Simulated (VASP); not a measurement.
# LaAs (Fm-3m) in VASP: a series of runs, part 2 of 2

VASP 6.6.1. The steps go on from the part before.

### Step 3. Single point, PBEsol

This run uses another cell than the first one, of 28.52 Å³/atom.

INCAR reads:

```
ALGO = Normal
EDIFF = 1E-6
ENCUT = 520
GGA = PS
ISIF = 2
ISMEAR = -1
LASPH = T
LCHARG = F
LREAL = F
LWAVE = F
NBANDS = 15
NELM = 100
PREC = Accurate
SIGMA = 0.1
```

KPOINTS reads:

```
k-points
0
Gamma
  14 14 14
```

POSCAR reads:

```
LaAs
1.0
    0.0000000000      3.0553464817      3.0553464817
    3.0553464817      0.0000000000      3.0553464817
    3.0553464817      3.0553464817      0.0000000000
La As
1 1
Direct
    0.5000000000      0.5000000000      0.5000000000
    0.0000000000      0.0000000000      0.0000000000
```

Potentials or basis: VASP PAW PBE potentials, release 64 (La, As).

Command:

```bash
cat potpaw_PBE.64/La/POTCAR potpaw_PBE.64/As/POTCAR > POTCAR
mpirun -np 1 vasp_std > vasp.out
```

Wall time 35 s (1 thread of Intel Xeon 6975P-C (Granite Rapids), shared host); peak memory 0.26 GiB.

Results (log left out):

| Property | Result |
| --- | --- |
| Free energy | -13.5381 eV |
| Pressure | 0.0 GPa |
| Band gap on the k mesh | zero (bands 8 and 9 overlap by 0.30 eV) |

Levels at points of the mesh, in eV from the Fermi level:
```
           k point  band 4  band 5  band 6  band 7  band 8  band 9  band 10  band 11  band 12  band 13
(0.00, 0.00, 0.00)  -15.56   -9.98    0.07    0.07    0.07    1.55     1.55     1.55     2.45     2.49
(0.50, 0.00, 0.00)  -15.60   -8.57   -3.31   -1.81   -1.81    2.30     2.62     2.62     2.89     2.89
(0.50, 0.50, 0.00)  -15.74   -9.61   -1.16   -0.29   -0.22   -0.22     2.73     2.77     2.84     2.84
```

Caveat: the PAW data sets were made with another functional, which shifts forces and pressure a little; spin-orbit coupling is left out, which moves the levels of the heavy elements.

### Step 4. Relaxation of cell and atoms, PBEsol, target pressure 1 GPa, at which the enthalpy is minimised

This run uses another cell than the first one, of 28.52 Å³/atom.

INCAR reads:

```
PREC = Accurate
ENCUT = 600
EDIFF = 1E-6
ISMEAR = -1
SIGMA = 0.1
LREAL = False
LASPH = True
NELM = 100
ALGO = Normal
ISIF = 3
LWAVE = False
LCHARG = False
GGA = PS
IBRION = 2
NSW = 100
EDIFFG = -0.002
PSTRESS = 10.0
```

KPOINTS reads:

```
Automatic mesh
0
Gamma
  14 14 14
```

POSCAR is that of step 3.

Command:

```bash
cat potpaw_PBE.64/La/POTCAR potpaw_PBE.64/As/POTCAR > POTCAR
mpirun -np 1 vasp_std > vasp.out
```

Wall time 1.7 min (1 thread of Intel Xeon 6975P-C (Granite Rapids), shared host); peak memory 0.31 GiB.

It converged, with:

```
Free energy                                                : -13.5360 eV
Relaxed volume                                             : 28.13 Å³/atom
Relaxed cell                                               : a = 4.301 Å, b = 4.301 Å, c = 4.301 Å, α = 60.00°, β = 60.00°, γ = 60.00°
Space group after relaxing (to 0.1 Å)                      : Fm-3m (No. 225)
Energy change on relaxing (the run minimises the enthalpy) : +1.2 meV/atom
Ionic steps                                                : 3
Pressure after relaxing                                    : 1.0 GPa
Band gap on the k mesh                                     : zero (bands 8 and 9 overlap by 0.31 eV)
```

Step by step:
| step | energy change (eV) | largest force (eV/Å) | pressure (GPa) | volume (Å³) |
| --- | --- | --- | --- | --- |
| 1 | 0.0000 | 0.0000 | -0.02 | 57.04 |
| 2 | 0.0088 | 0.0000 | 1.96 | 55.56 |
| 3 | 0.0024 | 0.0000 | 1.00 | 56.26 |

Final structure:
```
CELL_PARAMETERS angstrom
0.00000 3.04122 3.04122
3.04122 0.00000 3.04122
3.04122 3.04122 0.00000
ATOMIC_POSITIONS crystal
La 0.50000 0.50000 0.50000
As 0.00000 0.00000 0.00000
```

Levels at points of the mesh, in eV from the Fermi level:
| k point | band 5 | band 6 | band 7 | band 8 | band 9 | band 10 | band 11 | band 12 |
| --- | --- | --- | --- | --- | --- | --- | --- | --- |
| (0.00, 0.00, 0.00) | -10.01 | 0.08 | 0.08 | 0.08 | 1.56 | 1.56 | 1.56 | 2.50 |
| (0.50, 0.00, 0.00) | -8.55 | -3.34 | -1.84 | -1.84 | 2.34 | 2.67 | 2.67 | 2.96 |
| (0.50, 0.50, 0.00) | -9.64 | -1.14 | -0.32 | -0.20 | -0.20 | 2.79 | 2.83 | 2.91 |

Caveat: the cell is relaxed towards a set pressure, so the run minimises the enthalpy, not the energy; the PAW data sets were made with another functional, which shifts forces and pressure a little; spin-orbit coupling is left out, which moves the levels of the heavy elements.

### Step 5. Relaxation of cell and atoms, PBEsol, target pressure 2 GPa, at which the enthalpy is minimised

This run uses another cell than the first one, of 28.52 Å³/atom.

INCAR reads:

```
PREC = Accurate
ENCUT = 600
EDIFF = 1E-7
ISMEAR = -1
SIGMA = 0.1
LREAL = F
LASPH = T
NELM = 80
ALGO = Normal
ISIF = 3
LWAVE = F
LCHARG = F
GGA = PS
IBRION = 2
NSW = 100
EDIFFG = -0.002
PSTRESS = 20.0
```

KPOINTS reads:

```
regular mesh
0
Gamma
  14 14 14
```

POSCAR is that of step 4.

Potentials or basis: VASP PAW PBE potentials, release 64 (La, As).

Command:

```bash
cat potpaw_PBE.64/La/POTCAR potpaw_PBE.64/As/POTCAR > POTCAR
mpirun -np 1 vasp_std > vasp.out
```

OUTCAR:

```text
PREC = Accurate
   ENCUT = 600
   EDIFF = 1E-7
   ISMEAR = -1
   LREAL = F
   LASPH = T
   NELM = 80
   ISIF = 3
   GGA = PS
   IBRION = 2
   NSW = 100
   EDIFFG = -0.002
   PSTRESS = 20.0

 ion  position               nearest neighbor table
   1  0.500  0.500  0.500-   2 3.06   2 3.06   2 3.06   2 3.06   2 3.06   2 3.06
   2  0.000  0.000  0.000-   1 3.06   1 3.06   1 3.06   1 3.06   1 3.06   1 3.06

  LATTYP: Found a face centered cubic cell.
 ALAT       =     6.1106929634

  Lattice vectors:

 A1 = (   0.0000000000,   3.0553464817,   3.0553464817)
 A2 = (   3.0553464817,   0.0000000000,   3.0553464817)
 A3 = (   3.0553464817,   3.0553464817,   0.0000000000)

Analysis of symmetry for initial positions (statically):
=====================================================================
 Subroutine PRICEL returns:
 Original cell was already a primitive cell.

 Routine SETGRP: Setting up the symmetry group for a
[... 219 lines left out ...]
      3      -8.8079      2.00000
      4      -8.8079      2.00000
      5      -3.5290      2.00000
      6       6.6529      0.55136
      7       6.6529      0.55136
      8       6.6529      0.55136
      9       8.1192      0.00000
     10       8.1192      0.00000
     11       8.1192      0.00000
     12       9.1353      0.00000
[... 382 lines left out ...]
--------------------------------------- Ionic step        3  -------------------------------------------

 number of electron      16.0000000 magnetization

 Free energy of the ion-electron system (eV)
  ---------------------------------------------------
  ext. energy  EPLUGINS =         0.00000000
  ---------------------------------------------------
  free energy    TOTEN  =       -13.52931926 eV

  energy without entropy =      -13.51984296  energy(sigma->0) =      -13.52458111

 E-fermi :   6.3274     XC(G=0):  -9.9776

 val. band max:        6.3039685623   @ k =   0.0714   0.0714   0.0000
 cond. band min:       6.4120395880   @ k =   0.0000   0.0000   0.0000
 fundamental gap:      0.1080710257
 Fermi energy:         6.3273960065

 k-point     1 :       0.0000    0.0000    0.0000
  band No.  band energies     occupation
      1     -25.5686      2.00000
      2      -9.1312      2.00000
      3      -9.1312      2.00000
      4      -9.1312      2.00000
      5      -3.7056      2.00000
      6       6.4120      0.60036
      7       6.4120      0.60036
      8       6.4120      0.60036
      9       7.8883      0.00000
     10       7.8883      0.00000
     11       7.8883      0.00000
     12       8.8662      0.00000
[... 378 lines left out ...]
  energy  without entropy=      -13.5198429600  energy(sigma->0) =      -13.52458111

  enthalpy is  TOTEN    =       -12.8360505423 eV   P V=        0.6932687163

 reached required accuracy - stopping structural energy minimisation
```

Wall time 2 min (1 thread of Intel Xeon 6975P-C (Granite Rapids), shared host); peak memory 0.31 GiB.

What came out:

- Free energy: -13.5293 eV
- Relaxed volume: 27.77 Å³/atom
- Relaxed cell: a = 4.283 Å, b = 4.283 Å, c = 4.283 Å, α = 60.00°, β = 60.00°, γ = 60.00°
- Space group after relaxing (to 0.1 Å): Fm-3m (No. 225)
- Energy change on relaxing (the run minimises the enthalpy): +4.5 meV/atom
- Ionic steps: 3
- Pressure after relaxing: 2.0 GPa
- Band gap on the k mesh: zero (bands 8 and 9 overlap by 0.30 eV)

Step by step:
| step | energy change (eV) | largest force (eV/Å) | pressure (GPa) | volume (Å³) |
| --- | --- | --- | --- | --- |
| 1 | 0.0000 | 0.0000 | -0.02 | 57.04 |
| 2 | 0.0358 | 0.0000 | 4.13 | 54.13 |
| 3 | 0.0091 | 0.0000 | 1.99 | 55.54 |

Final structure:
```yaml
crystal:
  lattice:
    - [0.00000, 3.02820, 3.02820]
    - [3.02820, 0.00000, 3.02820]
    - [3.02820, 3.02820, 0.00000]
  atoms:
    - { symbol: La, position: [0.50000, 0.50000, 0.50000] }
    - { symbol: As, position: [0.00000, 0.00000, 0.00000] }
```

Caveat: the cell is relaxed towards a set pressure, so the run minimises the enthalpy, not the energy; the PAW data sets were made with another functional, which shifts forces and pressure a little; spin-orbit coupling is left out, which moves the levels of the heavy elements.

### Step 6. Summary

```csv
task,cell,cutoff (eV),gap on the mesh (eV),pressure (GPa)
single point,"a = 4.301 Å, angles 60.0°, 2 atoms",520,none,1.0
single point,"a = 4.321 Å, angles 60.0°, 2 atoms",520,none,0.0
relaxation of cell and atoms,"relaxed to 1 GPa from a = 4.321 Å, angles 60.0°, 2 atoms",600,none,1.0
relaxation of cell and atoms,"relaxed to 2 GPa from a = 4.321 Å, angles 60.0°, 2 atoms",600,none,2.0
```

Alike in all rows: level PBEsol; potentials or basis VASP PAW PBE potentials, release 64 (La, As); no spin polarisation; k mesh 14 × 14 × 14; smearing fermi-dirac 0.1 eV.

Caveats: the PAW data sets were made with another functional, which shifts forces and pressure a little; spin-orbit coupling is left out, which moves the levels of the heavy elements; the cell is relaxed towards a set pressure, so the run minimises the enthalpy, not the energy (at least some runs).

Absolute energies hang on the potentials; compare differences alone.
